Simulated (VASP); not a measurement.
## LaSi3Ru: energy above the fitted minimum against volume, fitted and tested on a withheld row

System: LaSi3Ru, 1 La, 3 Si and 1 Ru in the cell, space group I4mm. From the study “LaSi3Ru with r2SCAN: from relaxation to properties”.

Method: Birch-Murnaghan fit, r2SCAN; plane waves and PAW (VASP 6.6.1). Spin-orbit coupling is left out, and with elements this heavy it would split and shift bands near the Fermi level. The k-sampling is coarse for a metal, so the Fermi level, pressures and the shape of the cell carry errors. With an odd electron count and no spin the cell is a metal by construction. Modes at Γ alone can't show that the crystal is stable at other wave vectors. No search among competing phases was made, and a listed structure need not be the one stable at ambient conditions. All values are for a static lattice at zero temperature.

The table, with one value held back:

| volume (Å³/atom) | energy above the fitted minimum (eV/atom) |
| --- | --- |
| 17.03 | 0.03057 |
| 17.392 | 0.01330 |
| 17.754 | 0.00333 |
| 18.117 | ? |
| 18.479 | 0.00261 |
| 18.841 | 0.01063 |
| 19.204 | 0.02344 |

**Question.** What energy above the fitted minimum should the row at volume = 18.117 Å³/atom hold? Fit a suitable law to the other rows.

**Law.** Energy against volume follows the Birch–Murnaghan form, which is a polynomial in the Eulerian strain: third order, a cubic in t = (V/18.117)^(−2/3) − 1. In symbols, E = c0 + c1 t + c2 t² + c3 t³, with energy above the fitted minimum in eV/atom.

**Fit.** Least squares on 6 rows gives c0 = 4.9383e-7, c1 = 0.0182638, c2 = 16.7155 and c3 = 2.17604.

| volume (Å³/atom) | t | computed | fit | computed − fit |
| --- | --- | --- | --- | --- |
| 17.03 | 0.042112 | 0.03057 | 0.030576 | -0.000006 |
| 17.392 | 0.027601 | 0.01330 | 0.013284 | 0.000016 |
| 17.754 | 0.013585 | 0.00333 | 0.003339 | -0.000009 |
| 18.479 | -0.013103 | 0.00261 | 0.002626 | -0.000016 |
| 18.841 | -0.025785 | 0.01063 | 0.010606 | 0.000024 |
| 19.204 | -0.0381 | 0.02344 | 0.023449 | -0.000009 |

The slope vanishes at t = -5.46e-4, so the minimum lies at V = 18.117 × (1 + t)^(−3/2) = 18.13 Å³/atom. There B = V d²E/dV² = (4/9)(1 + t)² (d²E/dt²) / V = 131 GPa.

Shape and fractional positions are held, so this modulus can lie above that of a cell free to relax.

**Prediction.** At volume = 18.117 Å³/atom, t = 0, so the law predicts 0.000000 eV/atom. The computed value is 0.00001 eV/atom, 0.000010 above the prediction. The row lies between fitted rows, so this is an interpolation. The miss is smaller than the rms residual of the fit, 0.000015.

Measured cost of this study's runs, whether or not they are used above (VASP, r2SCAN, LaSi3Ru, 5 atoms, cutoff 400 eV), all on 4 MPI ranks of Intel Xeon Platinum 8488C (Sapphire Rapids), shared host:

| run | k-mesh | runs | wall time |
| --- | --- | --- | --- |
| cell relaxation | 6×6×6 | 1 | 4.5 min |
| SCF | 6×6×6 | 8 | 39 to 52 s each |
| SCF and bands | 6×6×6 | 1 | 2.7 min |
| SCF and DOS | 9×9×9 | 1 | 97 s |
| finite displacements | 8×8×8 | 1 | 33 min |
| SCF and field gradients | 6×6×6 | 1 | 44 s |

[Hosts, paths, dates, database ids (printed as entryN), source tags and the programs' standing remarks are cut or masked in the printed files.]

[A measured line is paired with the nearest computed mode of its activity, which favours agreement.]

[In band tables of VASP the shares of atoms and orbitals are scaled to a sum of 1 inside the atoms' spheres.]
